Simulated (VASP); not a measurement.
## GdO: equation of state with PBEsol

Crystal: GdO.

```
Gd O
1.0
     0.00000    2.65454    2.65454
     2.65454    0.00000    2.65454
     2.65454    2.65454    0.00000
Gd O
1 1
Direct
  0.00000 0.00000 0.00000
  0.75000 0.75000 0.75000
```

```
Program                : VASP 6.6.1
Task                   : equation of state
Functional             : PBEsol
Potentials or basis    : VASP PAW PBE potentials, release 64 (Gd, O)
Cutoff                 : 520 eV
k mesh                 : 8 × 8 × 8
Occupations            : fermi-dirac, width 0.05 eV
Spin                   : collinear spin, ferromagnetic start
Starting moments       : [7.0, 0.0] μB
Ladder                 : gaps
Further INCAR settings : ALGO = Normal; EDIFF = 1e-06
```

The equilibrium volume is 18.81 Å³/atom, the bulk modulus is 104 GPa and the pressure derivative of the bulk modulus is 4.0 (rough: it moves with the points fitted).

Energy against volume, from the lowest point:
| volume (Å³/atom) | energy (meV/atom) |
| --- | --- |
| 17.957 | 13.30 |
| 18.331 | 3.91 |
| 18.706 | 0.00 |
| 19.080 | 1.04 |
| 19.454 | 6.55 |

All runs of the series together: 4.2 min on 1 thread of Intel(R) Xeon(R) Platinum 8488C (Sapphire Rapids) (shared host).

Caveat: the PAW data sets were made with another functional, which shifts forces and pressure a little; spin-orbit coupling is left out, which moves the levels of the heavy elements; without U or exact exchange the f levels are misplaced, which can close gaps and shift moments and volumes. The state reached can hang on the start; a lower one may exist.
